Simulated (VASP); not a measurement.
Write the native input for VASP 6.6.1 that does the following.

| Quantity | Value |
| --- | --- |
| Task | single point |
| Functional | PBE |
| Dispersion | D3(BJ) |
| Potentials or basis | VASP PAW PBE potentials, release 64 (Hf_pv, Ge_d, S) |
| Cutoff | 520 eV |
| k mesh | 6 × 6 × 2 |
| Occupations | gaussian, width 0.1 eV |
| Spin | no spin polarisation |
| Dipole correction | no |
| Further INCAR settings | ALGO = Normal; EDIFF = 1e-07; NBANDS = 39 |

The structure of HfGeS lies in POSCAR:

```
HfGeS
1.0
    3.6129534200      0.0000000000      0.0000000000
    0.0000000000      3.6129534200      0.0000000000
    0.0000000000      0.0000000000      7.9337639800
Hf Ge S
2 2 2
Direct
    0.0000000000      0.5000000000      0.7261856800
    0.5000000000      0.0000000000      0.2738143200
    0.5000000000      0.5000000000      0.0000000000
    0.0000000000      0.0000000000      0.0000000000
    0.0000000000      0.5000000000      0.3798590000
    0.5000000000      0.0000000000      0.6201410300
```

The cell comes from a database or a generator and needn't be the stable form of this composition.

These files were run (other wordings do the same):

INCAR

```
PREC = Accurate
ENCUT = 520
EDIFF = 1E-7
ISMEAR = 0
SIGMA = 0.1
LREAL = False
LASPH = True
NELM = 100
ALGO = Normal
ISIF = 2
LWAVE = False
LCHARG = True
GGA = PE
IVDW = 12
LELF = True
LVHAR = True
NBANDS = 39
```

KPOINTS

```
Automatic mesh
0
Gamma
  6 6 2
```

Potentials or basis: VASP PAW PBE potentials, release 64 (Hf_pv, Ge_d, S).

Launch:

```console
$ cat potpaw_PBE.64/Hf_pv/POTCAR potpaw_PBE.64/Ge_d/POTCAR potpaw_PBE.64/S/POTCAR > POTCAR
$ mpirun -np 1 vasp_std > vasp.out
```

Results of the run:

The pressure is -1.9 GPa. The largest force is 0.150 eV/Å, the band gap on the k mesh is none (metal or under the smearing width) and the dispersion energy per atom is -0.441 eV.

Caveat: the k mesh is coarse (spacing up to 0.40 Å⁻¹), so the values aren't converged; pairwise dispersion overbinds metals, which lowers pressure and volume.

It took 51 s on 1 thread of Intel(R) Xeon(R) Platinum 8488C (Sapphire Rapids), on a shared host, peak memory 0.25 GiB.
